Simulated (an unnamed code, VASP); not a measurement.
# ZrO2 (Cubic zirconia) in two plane-wave programs, part 3 of 3

One calculation is typed for both programs; each brings its own data sets. How far apart do they land? The cell is taken from a series of runs on this material, whose earlier steps may have relaxed, scaled, displaced or heated it; both programs get it as it stands.

VASP 6.6.1 and the unnamed code.

So far: Set-up; VASP: zone-centre phonons, PBE, pair 1; the unnamed code: zone-centre phonons, PBE, pair 1; Side by side.

## 5. VASP: zone-centre phonons, PBE, pair 2

Level of this step: PBE; plane waves and PAW (O, Zr_sv) (VASP).

Second derivatives magnify differences that forces hide, and they need a tight electronic threshold. The cell compared in this pair holds 33.14 Å³, against 32.80 Å³ for the pair before.

INCAR

```
SYSTEM = ZrO2
PREC = Accurate
ENCUT = 600
EDIFF = 1E-08
NELM = 120
ISMEAR = 0
SIGMA = 0.01
LREAL = .FALSE.
ALGO = Normal
GGA = PE
NBANDS = 18
LASPH = .TRUE.
LORBIT = 11
LWAVE = .FALSE.
LCHARG = .FALSE.
ISIF = 2
IBRION = 8
LEPSILON = .TRUE.
GGA_COMPAT = .FALSE.
EFERMI = MIDGAP
KPAR = 2
```

POSCAR

```
ZrO2
1.0
    0.0000000000      2.5493866228      2.5493866228
    2.5493866228      0.0000000000      2.5493866228
    2.5493866228      2.5493866228      0.0000000000
O Zr
2 1
Direct
    0.2500000000      0.2500000000      0.2500000000
    0.7500000000      0.7500000000      0.7500000000
    0.0000000000      0.0000000000      0.0000000000
```

KPOINTS

```
Automatic mesh
0
Gamma
8 8 8
0 0 0
```

The projector-augmented-wave data sets are O and Zr_sv (PBE family, release 64).

Run with:

```bash
mpirun -np 2 vasp_std
```

Numbers of over 12 decimals in the logs are rounded to 6 here.

What it wrote:

```text
[... set-up lines as in an earlier step ...]
 entering main loop
       N       E                     dE             d eps       ncg     rms          rms(c)
DAV:   1     0.205259793674E+03    0.20526E+03   -0.15536E+04  1044   0.153E+03
DAV:   2    -0.239351419459E+02   -0.22919E+03   -0.22324E+03  1272   0.378E+02
DAV:   3    -0.345414613426E+02   -0.10606E+02   -0.10551E+02  1420   0.784E+01
DAV:   4    -0.349172926951E+02   -0.37583E+00   -0.37558E+00  1462   0.112E+01
[...]
DAV:  16    -0.285697932419E+02    0.19957E-07   -0.76275E-09   838   0.723E-04    0.429E-04
DAV:  17    -0.285697932530E+02   -0.11140E-07   -0.19314E-09   534   0.418E-04    0.712E-05
DAV:  18    -0.285697932518E+02    0.12055E-08   -0.36560E-10   528   0.155E-04
   1 F= -.28569793E+02 E0= -.28569793E+02  d E =0.000000E+00
 Linear response reoptimize wavefunctions to high precision
DAV:   1    -0.285697932551E+02   -0.32678E-08   -0.14709E-10   592   0.863E-05
DAV:   2    -0.285697932551E+02   -0.33197E-10   -0.55429E-11   528   0.378E-05
 Linear response G [H, r] |phi>, progress :
  Direction:   1
[...]
RMM:  17    -0.369122253491E+00   -0.77847E-08    0.18106E-08  7904   0.180E-05    0.940E-07
 first order change of Fermi-energy   0.60001E-04
 force on displaced ion       1 direction 1 : -10.349   0.000   0.000
 Born effective charge ion    1 direction 1 :  -2.875   0.000   0.000
 Linear response progress:
  Degree of freedom:   2/  2
       N       E                     dE             d eps       ncg     rms          rms(c)
RMM:   1    -0.724095792834E+00   -0.72410E+00    0.18383E+00  2642   0.121E+01
RMM:   2    -0.684706034576E+00    0.39390E-01   -0.95710E-02  3292   0.213E+00    0.203E-01
RMM:   3    -0.686230374158E+00   -0.15243E-02   -0.30066E-02  3780   0.647E-01    0.777E-02
RMM:   4    -0.687856599518E+00   -0.16262E-02   -0.93503E-03  4752   0.281E-01    0.462E-02
[...]
RMM:  33    -0.688173602842E+00   -0.61924E-08   -0.13602E-07  2556   0.123E-05    0.475E-06
RMM:  34    -0.688173602064E+00    0.77822E-09   -0.11155E-07  2524   0.104E-05    0.509E-06
RMM:  35    -0.688173616731E+00   -0.14667E-07   -0.87527E-08  2920   0.897E-06    0.476E-06
 first order change of Fermi-energy  -0.70646E-04
 force on displaced ion       3 direction 1 :  -4.726   0.000   0.000
 Born effective charge ion    3 direction 1 :   5.751   0.000   0.000
 Born effective charges drift removed
 Linear response finished
```

Parts of OUTCAR (step 5):

```text
  Total        0.5179484      0.5179484      0.5179484      0.0000000      0.0000000     -0.0000000
  in kB       25.0414800     25.0414800     25.0414800      0.0000000      0.0000000     -0.0000000
  external PRESSURE =      25.0414800 kB  Pullay stress =       0.0000000 kB

 POSITION                                       TOTAL-FORCE (eV/Angst)
 -----------------------------------------------------------------------------------
      1.27469      1.27469      1.27469        -0.000000     -0.000000     -0.000000
      3.82408      3.82408      3.82408         0.000000      0.000000      0.000000
      0.00000      0.00000      0.00000         0.000000      0.000000      0.000000
 -----------------------------------------------------------------------------------
    total drift:                                0.000000     -0.000000      0.000000

 MACROSCOPIC STATIC DIELECTRIC TENSOR (including local field effects in DFT)
 ------------------------------------------------------
           5.800318     0.000000    -0.000000
           0.000000     5.800318     0.000000
           0.000000     0.000000     5.800318
 ------------------------------------------------------

 MACROSCOPIC STATIC DIELECTRIC TENSOR IONIC CONTRIBUTION
 ------------------------------------------------------
          38.229812    -0.000000     0.000000
          -0.000000    38.229812    -0.000000
           0.000000    -0.000000    38.229812
 ------------------------------------------------------

[... 1 part as in an earlier step ...]

[... 1 further part left out ...]
```

## 6. The unnamed code: zone-centre phonons, PBE, pair 2

The same cell, functional and mesh now go to the unnamed code, which takes its cutoff from its data sets.

The cell is taken from a series of runs on this material, whose earlier steps may have relaxed, scaled, displaced or heated it; both programs get it as it stands.

input.yaml

```yaml
crystal:
  lattice:
    - [0.0, 2.5493866228, 2.5493866228]
    - [2.5493866228, 0.0, 2.5493866228]
    - [2.5493866228, 2.5493866228, 0.0]
  atoms:
    - { symbol: O, position: [0.25, 0.25, 0.25] }
    - { symbol: O, position: [0.75, 0.75, 0.75] }
    - { symbol: Zr, position: [0.0, 0.0, 0.0] }
kpoints:
  mp_grid: { grid: [8, 8, 8] }
hamiltonian:
  xc: pbe
  pseudopotentials: { kind: paw, paw: { folder: soft_1 } }
scf:
  occupations: { method: fixed }
output:
  eigenvalues: true
phonons:
  method: dfpt
  dielectric: true
  rigid_motions: translations
```

Run with:

```bash
dft run input.yaml --threads 4 --pin off --max-ram 10240MiB --backend cpu --events-out ev --progress --plain --runs-dir out
```

What it wrote:

```text
[...]
Crystal: 3 atoms, lattice volume = 33.139 Å³
Basis set: ecut = 420 eV, 645 PW (Γ), exchange–correlation on 50×50×50 points (8 copies of the dense FFT grid, shifted against one another)
Bands: 16, of which v1, the nominal top of the filled ones, is band 12 counted from 1 (11 counted from 0)
Symmetry: 48 space group operations
k-points: 95 of 512 (irreducible under 4 space group operations, time reversal used)
[...]
optical modes at Γ + LO–TO along q̂ = [1.0000, 0.0000, 0.0000]:
      ω (cm⁻¹)  modes    IR ((D/Å)²/amu)
[...]
optical modes at Γ + LO–TO along q̂ = [0.0000, 1.0000, 0.0000]:
      ω (cm⁻¹)  modes    IR ((D/Å)²/amu)
[...]
640.32      1            32.2217
  optical modes at Γ + LO–TO along q̂ = [0.0000, 0.0000, 1.0000]:
      ω (cm⁻¹)  modes    IR ((D/Å)²/amu)
        228.76      2            64.4435
        556.74      3             0.0000
        640.32      1            32.2217
[key lines of the parts left out:]
SCF converged after 8 iterations
Free energy (F): -5323.851829 eV
Fermi energy:    12.017877 eV
```

Run time: 4.5 s. Hardware: 4 threads of Intel Xeon Platinum 8581C at 2.30GHz (Emerald Rapids), shared host; peak memory 0.54 GiB.

## 7. Comparison

Both answers:

| quantity | unnamed code | VASP | difference |
| --- | --- | --- | --- |
| ε∞ xx | 5.80 | 5.80 | -0.04 % |
| ε∞ yy | 5.80 | 5.80 | -0.04 % |
| ε∞ zz | 5.80 | 5.80 | -0.04 % |
| Born charge of O1 (mean of the diagonal) (e) | -2.88 | -2.88 | 0.00 |
| Born charge of Zr3 (mean of the diagonal) (e) | 5.75 | 5.75 | 0.00 |
| optical mode 1 to 3 (cm⁻¹) | 228.8 | 232.8 | -1.73 % |
| optical mode 4 to 6 (cm⁻¹) | 556.7 | 558.3 | -0.28 % |

Modes are paired by rising frequency, not by their patterns, so a pair may set unlike modes beside each other; they are those without the splitting of longitudinal modes.

## 8. VASP: zone-centre phonons, PBE, pair 3

Second derivatives magnify differences that forces hide, and they need a tight electronic threshold. The cell compared in this pair holds 34.14 Å³, against 33.14 Å³ for the pair before.

INCAR is that of step 5.

POSCAR

```
ZrO2
1.0
    0.0000000000      2.5748821804      2.5748821804
    2.5748821804      0.0000000000      2.5748821804
    2.5748821804      2.5748821804      0.0000000000
O Zr
2 1
Direct
    0.2500000000      0.2500000000      0.2500000000
    0.7500000000      0.7500000000      0.7500000000
    0.0000000000      0.0000000000      0.0000000000
```

KPOINTS is that of step 5.

Run with:

```bash
mpirun -np 2 vasp_std
```

What it wrote:

```text
[... set-up lines as in an earlier step ...]
 entering main loop
       N       E                     dE             d eps       ncg     rms          rms(c)
DAV:   1     0.200854819465E+03    0.20085E+03   -0.15386E+04  1044   0.151E+03
DAV:   2    -0.255961616043E+02   -0.22645E+03   -0.22152E+03  1338   0.374E+02
DAV:   3    -0.347538325689E+02   -0.91577E+01   -0.91252E+01  1468   0.734E+01
DAV:   4    -0.349933486271E+02   -0.23952E+00   -0.23930E+00  1444   0.884E+00
[...]
DAV:  16    -0.285659543572E+02    0.19817E-07   -0.77529E-09   840   0.738E-04    0.407E-04
DAV:  17    -0.285659543698E+02   -0.12575E-07   -0.26236E-09   550   0.480E-04    0.672E-05
DAV:  18    -0.285659543700E+02   -0.15689E-09   -0.33147E-10   528   0.151E-04
   1 F= -.28565954E+02 E0= -.28565954E+02  d E =0.000000E+00
 Linear response reoptimize wavefunctions to high precision
DAV:   1    -0.285659543731E+02   -0.31005E-08   -0.13728E-10   578   0.842E-05
DAV:   2    -0.285659543731E+02   -0.51386E-10   -0.50456E-11   528   0.373E-05
 Linear response G [H, r] |phi>, progress :
  Direction:   1
[...]
RMM:  16    -0.368897319058E+00    0.64335E-08    0.15134E-08  8392   0.298E-05    0.149E-06
 first order change of Fermi-energy   0.60770E-04
 force on displaced ion       1 direction 1 :  -9.210  -0.000  -0.000
 Born effective charge ion    1 direction 1 :  -2.874   0.000   0.000
 Linear response progress:
  Degree of freedom:   2/  2
       N       E                     dE             d eps       ncg     rms          rms(c)
RMM:   1    -0.724365598695E+00   -0.72437E+00    0.18235E+00  2647   0.120E+01
RMM:   2    -0.687034464740E+00    0.37331E-01   -0.96161E-02  3297   0.212E+00    0.198E-01
RMM:   3    -0.688376870782E+00   -0.13424E-02   -0.29637E-02  3758   0.647E-01    0.760E-02
RMM:   4    -0.689978322656E+00   -0.16015E-02   -0.92351E-03  4770   0.279E-01    0.470E-02
[...]
RMM:  14    -0.690292952847E+00    0.59064E-09   -0.70683E-06  4847   0.883E-04    0.120E-04
RMM:  15    -0.690293039556E+00   -0.86709E-07   -0.52590E-06  5209   0.634E-04    0.125E-04
RMM:  16    -0.690293769473E+00   -0.72992E-06   -0.43062E-06  4767   0.488E-04    0.112E-04
 first order change of Fermi-energy  -0.83765E-04
 force on displaced ion       3 direction 1 :  -3.439   0.000   0.000
 Born effective charge ion    3 direction 1 :   5.747   0.000   0.000
 Born effective charges drift removed
 Linear response finished
```

OUTCAR, selected parts (step 8):

```text
  Total       -0.9439039     -0.9439039     -0.9439039      0.0000000      0.0000000      0.0000000
  in kB      -44.2931193    -44.2931193    -44.2931193      0.0000000      0.0000000      0.0000000
  external PRESSURE =     -44.2931193 kB  Pullay stress =       0.0000000 kB

 POSITION                                       TOTAL-FORCE (eV/Angst)
 -----------------------------------------------------------------------------------
      1.28744      1.28744      1.28744        -0.000000     -0.000000     -0.000000
      3.86232      3.86232      3.86232         0.000000      0.000000      0.000000
      0.00000      0.00000      0.00000         0.000000      0.000000      0.000000
 -----------------------------------------------------------------------------------
    total drift:                                0.000000     -0.000000      0.000000

 MACROSCOPIC STATIC DIELECTRIC TENSOR (including local field effects in DFT)
 ------------------------------------------------------
           5.846253     0.000000     0.000000
          -0.000000     5.846253     0.000000
           0.000000     0.000000     5.846253
 ------------------------------------------------------

 MACROSCOPIC STATIC DIELECTRIC TENSOR IONIC CONTRIBUTION
 ------------------------------------------------------
          51.191523    -0.000000    -0.000000
          -0.000000    51.191523    -0.000000
          -0.000000    -0.000000    51.191523
 ------------------------------------------------------

[... 1 part as in an earlier step ...]

[... 1 further part left out ...]
```

## 9. The unnamed code: zone-centre phonons, PBE, pair 3

The same cell, functional and mesh now go to the unnamed code, which takes its cutoff from its data sets.

The cell is taken from a series of runs on this material, whose earlier steps may have relaxed, scaled, displaced or heated it; both programs get it as it stands.

input.yaml, the sections that differ from step 6:

```yaml
crystal:
  lattice:
    - [0.0, 2.5748821804, 2.5748821804]
    - [2.5748821804, 0.0, 2.5748821804]
    - [2.5748821804, 2.5748821804, 0.0]
  atoms:
    - { symbol: O, position: [0.25, 0.25, 0.25] }
    - { symbol: O, position: [0.75, 0.75, 0.75] }
    - { symbol: Zr, position: [0.0, 0.0, 0.0] }
# kpoints, hamiltonian, scf, output, phonons: as in step 6
```

Run with:

```bash
dft run input.yaml --threads 4 --pin off --max-ram 10240MiB --backend cpu --events-out ev --progress --plain --runs-dir out
```

What it wrote:

```text
[...]
Crystal: 3 atoms, lattice volume = 34.143 Å³
Basis set: ecut = 420 eV, 645 PW (Γ), exchange–correlation on 50×50×50 points (8 copies of the dense FFT grid, shifted against one another)
Bands: 16, of which v1, the nominal top of the filled ones, is band 12 counted from 1 (11 counted from 0)
Symmetry: 48 space group operations
k-points: 95 of 512 (irreducible under 4 space group operations, time reversal used)
[...]
optical modes at Γ + LO–TO along q̂ = [1.0000, 0.0000, 0.0000]:
      ω (cm⁻¹)  modes    IR ((D/Å)²/amu)
[...]
optical modes at Γ + LO–TO along q̂ = [0.0000, 1.0000, 0.0000]:
      ω (cm⁻¹)  modes    IR ((D/Å)²/amu)
[...]
617.59      1            32.1869
  optical modes at Γ + LO–TO along q̂ = [0.0000, 0.0000, 1.0000]:
      ω (cm⁻¹)  modes    IR ((D/Å)²/amu)
        193.32      2            64.3738
        532.23      3             0.0000
        617.59      1            32.1869
[key lines of the parts left out:]
SCF converged after 9 iterations
Free energy (F): -5323.844834 eV
Fermi energy:    11.540321 eV
```

Run time: 4.2 s. Hardware: 4 threads of Intel Xeon Platinum 8581C at 2.30GHz (Emerald Rapids), shared host; peak memory 0.55 GiB.

## 10. Comparison

Both answers:

| quantity | unnamed code | VASP | difference |
| --- | --- | --- | --- |
| ε∞ xx | 5.84 | 5.85 | -0.04 % |
| ε∞ yy | 5.84 | 5.85 | -0.04 % |
| ε∞ zz | 5.84 | 5.85 | -0.04 % |
| Born charge of O1 (mean of the diagonal) (e) | -2.87 | -2.87 | 0.00 |
| Born charge of Zr3 (mean of the diagonal) (e) | 5.75 | 5.75 | 0.00 |
| optical mode 1 to 3 (cm⁻¹) | 193.3 | 197.5 | -2.10 % |
| optical mode 4 to 6 (cm⁻¹) | 532.2 | 533.2 | -0.19 % |

Modes are paired by rising frequency, not by their patterns, so a pair may set unlike modes beside each other; they are those without the splitting of longitudinal modes.

## 11. Summary of results

| Item | Value |
| --- | --- |
| r.m.s. difference of the optical zone-centre modes, each program's sorted by frequency (zone-centre phonons, PBE, pair 1) | 3.1 cm⁻¹ |
| difference in optical mode 1 to 3 (zone-centre phonons, PBE, pair 1) | -1.7 % |
| r.m.s. difference of the optical zone-centre modes, each program's sorted by frequency (zone-centre phonons, PBE, pair 2) | 3.1 cm⁻¹ |
| difference in optical mode 1 to 3 (zone-centre phonons, PBE, pair 2) | -1.7 % |
| r.m.s. difference of the optical zone-centre modes, each program's sorted by frequency (zone-centre phonons, PBE, pair 3) | 3.0 cm⁻¹ |
| difference in optical mode 1 to 3 (zone-centre phonons, PBE, pair 3) | -2.1 % |

In words: The r.m.s. difference of the optical zone-centre modes, each program's sorted by frequency is 3.1 cm⁻¹ (zone-centre phonons, PBE, pair 1). Among the rows given in per cent, the largest difference of the zone-centre phonons, PBE, pair 1 pair is in optical mode 1 to 3, -1.7 %. Among the rows given in per cent, the largest difference of the zone-centre phonons, PBE, pair 2 pair is in optical mode 1 to 3, -1.7 %. Among the rows given in per cent, the largest difference of the zone-centre phonons, PBE, pair 3 pair is in optical mode 1 to 3, -2.1 %. Such differences can come from data sets, numerical settings and the points named under the comparisons, not from the functional's error against experiment.

[Lines on the potential files, build, host, timing and source positions are cut from VASP's logs without a mark.]

[Logs are printed without paths, hosts, clocks, repeated set-up lines and the standing remarks that a program may print on its own settings, such as how far it seeks lower states.]

[Hosts, paths, dates, database ids (printed as entryN), source tags and the programs' standing remarks are cut or masked in the printed files.]

[VASP runs that did not converge can be left out without a line of their own.]
